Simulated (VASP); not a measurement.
# BaTlO3 in VASP: further runs

The runs below take BaTlO3 through single point, with PBEsol.

Program: VASP 6.6.1. These are calculated values, not measurements. Logs are shortened: lines on timing, memory, paths and dates and some standing lists are left out, and cuts for length are marked.

**1. The cell of the first run**

The cell holds layers a few Å apart, 5 atoms: a = 4.350 Å, b = 4.350 Å, c = 5.350 Å, α = 90.00°, β = 90.00°, γ = 90.00°.

**2. Single point, PBEsol**

The input, INCAR:

```
SYSTEM = BaTlO3
PREC = Accurate ; ENCUT = 520
EDIFF = 1E-6 ; ISMEAR = -1
SIGMA = 0.1 ; LREAL = .FALSE.
LASPH = .TRUE. ; NELM = 60
ALGO = Normal ; ISIF = 2
LWAVE = .FALSE. ; LCHARG = .FALSE.
GGA = PS ; NBANDS = 28
```

The input, KPOINTS:

```
regular mesh
0
G
  4 4 4
  0 0 0
```

The input, POSCAR:

```
BaTlO3
1.0
    4.3502420000      0.0000000000      0.0000000000
    0.0000000000      4.3502420000      0.0000000000
    0.0000000000      0.0000000000      5.3502420000
Ba Tl O
1 1 3
Direct
    0.0000000000      0.0000000000      0.0000000000
    0.5000000000      0.5000000000      0.4065462833
    0.5000000000      0.5000000000      0.0000000000
    0.5000000000      0.0000000000      0.4065462833
    0.0000000000      0.5000000000      0.4065462833
```

Potentials or basis: VASP PAW PBE potentials, release 64 (Ba_sv, Tl_d, O).

Launch:

```bash
$ cat potpaw_PBE.64/Ba_sv/POTCAR potpaw_PBE.64/Tl_d/POTCAR potpaw_PBE.64/O/POTCAR > POTCAR
$ mpirun -np 1 vasp_std > vasp.out
```

OUTCAR:

```text
SYSTEM = BaTlO3
   PREC = Accurate
   ENCUT = 520
   EDIFF = 1E-6
   ISMEAR = -1
   LREAL = .FALSE.
   LASPH = .TRUE.
   NELM = 60
   ISIF = 2
   GGA = PS

 ion  position               nearest neighbor table
   1  0.000  0.000  0.000-   4 3.08   5 3.08   5 3.08   4 3.08   3 3.08   3 3.08   3 3.08   3 3.08
                             2 3.77   2 3.77   2 3.77   2 3.77   2 4.42   2 4.42   2 4.42   2 4.42
   2  0.500  0.500  0.407-   3 2.18   4 2.18   5 2.18   4 2.18   5 2.18   1 3.77   1 3.77   1 3.77
                             1 3.77   1 4.42   1 4.42   1 4.42   1 4.42
   3  0.500  0.500  0.000-   2 2.18   1 3.08   1 3.08   1 3.08   1 3.08
   4  0.500  0.000  0.407-   2 2.18   2 2.18   1 3.08   1 3.08
   5  0.000  0.500  0.407-   2 2.18   2 2.18   1 3.08   1 3.08

  LATTYP: Found a simple tetragonal cell.
 ALAT       =     4.3502420000
 C/A-ratio  =     1.2298722692

  Lattice vectors:

 A1 = (   4.3502420000,   0.0000000000,   0.0000000000)
 A2 = (   0.0000000000,   4.3502420000,   0.0000000000)
 A3 = (   0.0000000000,   0.0000000000,   5.3502420000)

Analysis of symmetry for initial positions (statically):
=====================================================================
 Subroutine PRICEL returns:
 Original cell was already a primitive cell.

 Routine SETGRP: Setting up the symmetry group for a
 simple tetragonal supercell.

 Subroutine GETGRP returns: Found  8 space group operations
 (whereof  8 operations were pure point group operations)
 out of a pool of 16 trial point group operations.

The static configuration has the point symmetry C_4v.

Analysis of symmetry for dynamics (positions and initial velocities):
=====================================================================
 Subroutine PRICEL returns:
 Original cell was already a primitive cell.

 Routine SETGRP: Setting up the symmetry group for a
 simple tetragonal supercell.

 Subroutine GETGRP returns: Found  8 space group operations
 (whereof  8 operations were pure point group operations)
 out of a pool of 16 trial point group operations.

The dynamic configuration has the point symmetry C_4v.

 Subroutine INISYM returns: Found  8 space group operations
 (whereof  8 operations are pure point group operations),
 and found     1 'primitive' translations

----------------------------------------------------------------------------------------

                                     Primitive cell

  volume of cell :     101.2512

  direct lattice vectors                    reciprocal lattice vectors
     4.350242000  0.000000000  0.000000000     0.229872269  0.000000000  0.000000000
     0.000000000  4.350242000  0.000000000     0.000000000  0.229872269  0.000000000
     0.000000000  0.000000000  5.350242000     0.000000000  0.000000000  0.186907433

  length of vectors
     4.350242000  4.350242000  5.350242000     0.229872269  0.229872269  0.186907433

  position of ions in fractional coordinates (direct lattice)
     0.000000000  0.000000000  0.000000000
     0.500000000  0.500000000  0.406546283
     0.500000000  0.500000000  0.000000000
     0.500000000  0.000000000  0.406546283
     0.000000000  0.500000000  0.406546283

  ion indices of the primitive-cell ions
   primitive index   ion index
                 1           1
                 2           2
                 3           3
                 4           4
                 5           5

----------------------------------------------------------------------------------------

 KPOINTS: regular mesh

Automatic generation of k-mesh.
 Grid dimensions read from file:
 generate k-points for:    4    4    4

 Generating k-lattice:

  Cartesian coordinates                     Fractional coordinates (reciprocal lattice)
     0.057468067  0.000000000  0.000000000     0.250000000  0.000000000  0.000000000
     0.000000000  0.057468067  0.000000000     0.000000000  0.250000000  0.000000000
     0.000000000  0.000000000  0.046726858     0.000000000  0.000000000  0.250000000

  Length of vectors
     0.057468067  0.057468067  0.046726858

  Shift w.r.t. Gamma in fractional coordinates (k-lattice)
     0.000000000  0.000000000  0.000000000

 Subroutine IBZKPT returns following result:
 ===========================================

 Found     18 irreducible k-points:

 Following reciprocal coordinates:
            Coordinates               Weight
  0.000000  0.000000  0.000000      1.000000
  0.250000  0.000000  0.000000      4.000000
  0.500000  0.000000  0.000000      2.000000
  0.250000  0.250000  0.000000      4.000000
  0.500000  0.250000  0.000000      4.000000
  0.500000  0.500000  0.000000      1.000000
[... 10 lines left out ...]
  0.500000  0.250000  0.500000      4.000000
  0.500000  0.500000  0.500000      1.000000
   k-points           NKPTS =     18   k-points in BZ     NKDIM =     18   number of bands    NBANDS=     28
   number of dos      NEDOS =    301   number of ions     NIONS =      5
   total plane-waves  NPLWV =  40960
   dimension x,y,z NGX =    32 NGY =   32 NGZ =   40
   dimension x,y,z NGXF=    64 NGYF=   64 NGZF=   80
   ions per type =               1   1   3
   NGX,Y,Z   is equivalent  to a cutoff of  12.23, 12.23, 12.43 a.u.
   NGXF,Y,Z  is equivalent  to a cutoff of  24.46, 24.46, 24.86 a.u.
 SYSTEM =  BaTlO3
   PREC   = accura    normal or accurate (medium, high low for compatibility)
   ISTART =      0    job   : 0-new  1-cont  2-samecut
   ICHARG =      2    charge: 1-file 2-atom 10-const
   ISPIN  =      1    spin polarized calculation?
   LNONCOLLINEAR =      F non collinear calculations
   LSORBIT =      F    spin-orbit coupling
   LASPH  =      T    aspherical Exc in radial PAW
   ENCUT  =  520.0 eV  38.22 Ry    6.18 a.u.   8.09  8.09  9.95*2*pi/ulx,y,z
   NELM   =     60;   NELMIN=  2; NELMDL= -5     # of ELM steps
   EDIFF  = 0.1E-05   stopping-criterion for ELM
   LREAL  =      F    real-space projection
   EDIFFG = 0.1E-04   stopping-criterion for IOM
   NSW    =      0    number of steps for IOM
   IBRION =     -1    ionic relax: 0-MD 1-quasi-New 2-CG
   NFREE  =      0    steps in history (QN), initial steepest desc. (CG)
   ISIF   =      2    stress and relaxation
   ISYM   =      2    0-nonsym 1-usesym 2-fastsym
   POTIM  = 0.5000    time-step for ionic-motion
   TEBEG  =    0.0;   TEEND  =   0.0 temperature during run
   PSTRESS=    0.0 pullay stress
   NELECT =      41.0000    total number of electrons
   NUPDOWN=      -1.0000    fix difference up-down
   EMIN   =  10.00;   EMAX   =-10.00  energy-range for DOS
   EFERMI =   0.00;   METHOD = LEGACY
   ISMEAR =    -1;   SIGMA  =   0.10  broadening in eV -4-tet -1-fermi 0-gaus
   EFERMI_NEDOS =   21; number of points for ismear=-14 and -15
   IALGO  =     38    algorithm
   IMIX   =      4    mixing-type and parameters
     AMIX     =   0.40;   BMIX     =  1.00
     AMIX_MAG =   1.60;   BMIX_MAG =  1.00
  volume/ion in A,a.u.               =      20.25       136.66
  Fermi-wavevector in a.u.,A,eV,Ry     =   1.211163  2.288767 19.958611  1.466916
  Thomas-Fermi vector in A             =   2.346687
   LORBIT       =      0    0 simple, 1 ext, 2 COOP (PROOUT), +10 PAW based schemes
   GGA     = PS    functional components
   LHFCALC =     F    Hartree Fock is set to
   AEXX    =    0.0000 exact exchange contribution
   IVDW    =     0    specifies the selected vdW correction
   LEPSILON=     F    determine dielectric tensor
   LRPA    =     F    only Hartree local field effects (RPA)
 non-spin polarized calculation
  energy-cutoff  :      520.00
  volume of cell :      101.25
 maximum number of plane-waves:      2760
   NGX = 17   NGY = 17   NGZ = 19

 number of electron      40.9999982 magnetization

 Free energy of the ion-electron system (eV)
  ---------------------------------------------------
  ext. energy  EPLUGINS =         0.00000000
  ---------------------------------------------------
  free energy    TOTEN  =       -25.80266794 eV

  energy without entropy =      -25.63285387  energy(sigma->0) =      -25.71776090

 E-fermi :   1.1307     XC(G=0):  -9.4115

 val. band max:        1.1148471847   @ k =   0.5000   0.2500   0.2500
 cond. band min:       1.2463094023   @ k =   0.5000   0.5000   0.0000
 fundamental gap:      0.1314622175
 Fermi energy:         1.1306567723

 k-point     1 :       0.0000    0.0000    0.0000
  band No.  band energies     occupation
      1     -24.8099      2.00000
      2     -15.5229      2.00000
      3     -15.0598      2.00000
      4     -14.2792      2.00000
      5      -9.9239      2.00000
      6      -9.8227      2.00000
[... 20 lines left out ...]
     27       7.6776      0.00000
     28       8.0621      0.00000

 k-point     2 :       0.2500    0.0000    0.0000
  band No.  band energies     occupation
      1     -24.7979      2.00000
      2     -15.3938      2.00000
      3     -14.9567      2.00000
      4     -14.3209      2.00000
      5      -9.9347      2.00000
      6      -9.8206      2.00000
[... 20 lines left out ...]
     27       7.8598      0.00000
     28       8.5138      0.00000

 k-point     3 :       0.5000    0.0000    0.0000
  band No.  band energies     occupation
      1     -24.7858      2.00000
      2     -15.3250      2.00000
      3     -14.7522      2.00000
      4     -14.3634      2.00000
      5      -9.9237      2.00000
      6      -9.8431      2.00000
[... 20 lines left out ...]
     27       8.9095      0.00000
     28      10.3059      0.00000

 k-point     4 :       0.2500    0.2500    0.0000
  band No.  band energies     occupation
      1     -24.7868      2.00000
      2     -15.1904      2.00000
      3     -14.9213      2.00000
      4     -14.3233      2.00000
      5      -9.9446      2.00000
      6      -9.9317      2.00000
[... 392 lines left out ...]
     27       8.0518      0.00000
     28       9.1319      0.00000

 k-point    17 :       0.5000    0.2500    0.5000
  band No.  band energies     occupation
      1     -24.7743      2.00000
      2     -15.0519      2.00000
      3     -14.7592      2.00000
      4     -14.2920      2.00000
      5      -9.9880      2.00000
      6      -9.9702      2.00000
[... 20 lines left out ...]
     27       8.3282      0.00000
     28       9.8432      0.00000

 k-point    18 :       0.5000    0.5000    0.5000
  band No.  band energies     occupation
      1     -24.7642      2.00000
      2     -14.7504      2.00000
      3     -14.7504      2.00000
      4     -14.2626      2.00000
      5     -10.1027      2.00000
      6     -10.1027      2.00000
[... 20 lines left out ...]
     27       9.5089      0.00000
     28      10.1502      0.00000

------------------------ aborting loop because EDIFF is reached ----------------------------------------

  FORCE on cell =-STRESS in cart. coord.  units (eV):
  Direction    XX          YY          ZZ          XY          YZ          ZX
  --------------------------------------------------------------------------------------
  -------------------------------------------------------------------------------------
  Total       -4.1894056     -4.1894056     -4.6530672      0.0000000      0.0000000      0.0000000
  in kB      -66.2922450    -66.2922450    -73.6291262      0.0000000      0.0000000      0.0000000
  external PRESSURE =     -68.7378720 kB  Pullay stress =       0.0000000 kB

 VOLUME and BASIS-vectors are now :
 -----------------------------------------------------------------------------
  energy-cutoff  :      520.00
  volume of cell :      101.25
      direct lattice vectors                 reciprocal lattice vectors
     4.350242000  0.000000000  0.000000000     0.229872269  0.000000000  0.000000000
     0.000000000  4.350242000  0.000000000     0.000000000  0.229872269  0.000000000
     0.000000000  0.000000000  5.350242000     0.000000000  0.000000000  0.186907433

 POSITION                                       TOTAL-FORCE (eV/Angst)
 -----------------------------------------------------------------------------------
      0.00000      0.00000      0.00000         0.000000      0.000000      0.538815
      2.17512      2.17512      2.17512        -0.000000     -0.000000      0.763510
      2.17512      2.17512      0.00000        -0.000000     -0.000000     -0.846218
      2.17512      0.00000      2.17512        -0.000000      0.000000     -0.228054
      0.00000      2.17512      2.17512        -0.000000      0.000000     -0.228054
 -----------------------------------------------------------------------------------
    total drift:                                0.000000     -0.000000      0.000331

  FREE ENERGIE OF THE ION-ELECTRON SYSTEM (eV)
  ---------------------------------------------------
  free  energy   TOTEN  =       -25.8026679354 eV

  energy  without entropy=      -25.6328538671  energy(sigma->0) =      -25.71776090
```

Run time: 25 s. Hardware: 1 thread of Intel Xeon 6975P-C (Granite Rapids), shared host; peak memory 0.22 GiB.

Results:

```
Free energy            : -25.8027 eV
Largest force          : 0.846 eV/Å
Band gap on the k mesh : zero (an odd number of electrons rules out a gap without spin polarisation)
```

Forces on the atoms (eV/Å):
```
Ba   0.000  0.000  0.539
Tl   0.000  0.000  0.764
O    0.000  0.000 -0.846
O    0.000  0.000 -0.228
O    0.000  0.000 -0.228
```

Caveat: the k points lie up to 0.36 Å⁻¹ apart, too coarse for converged energies and pressures of a metal; the PAW data sets were made with another functional, which shifts forces and pressure a little; spin-orbit coupling is left out, which moves the levels of the heavy elements; an odd number of electrons without spin polarisation forces a metal; a magnetic or distorted state may lie lower.

(Continued in part 2 of 3.)

The gap in the log of VASP goes by the Fermi energy; the results here count the filled bands.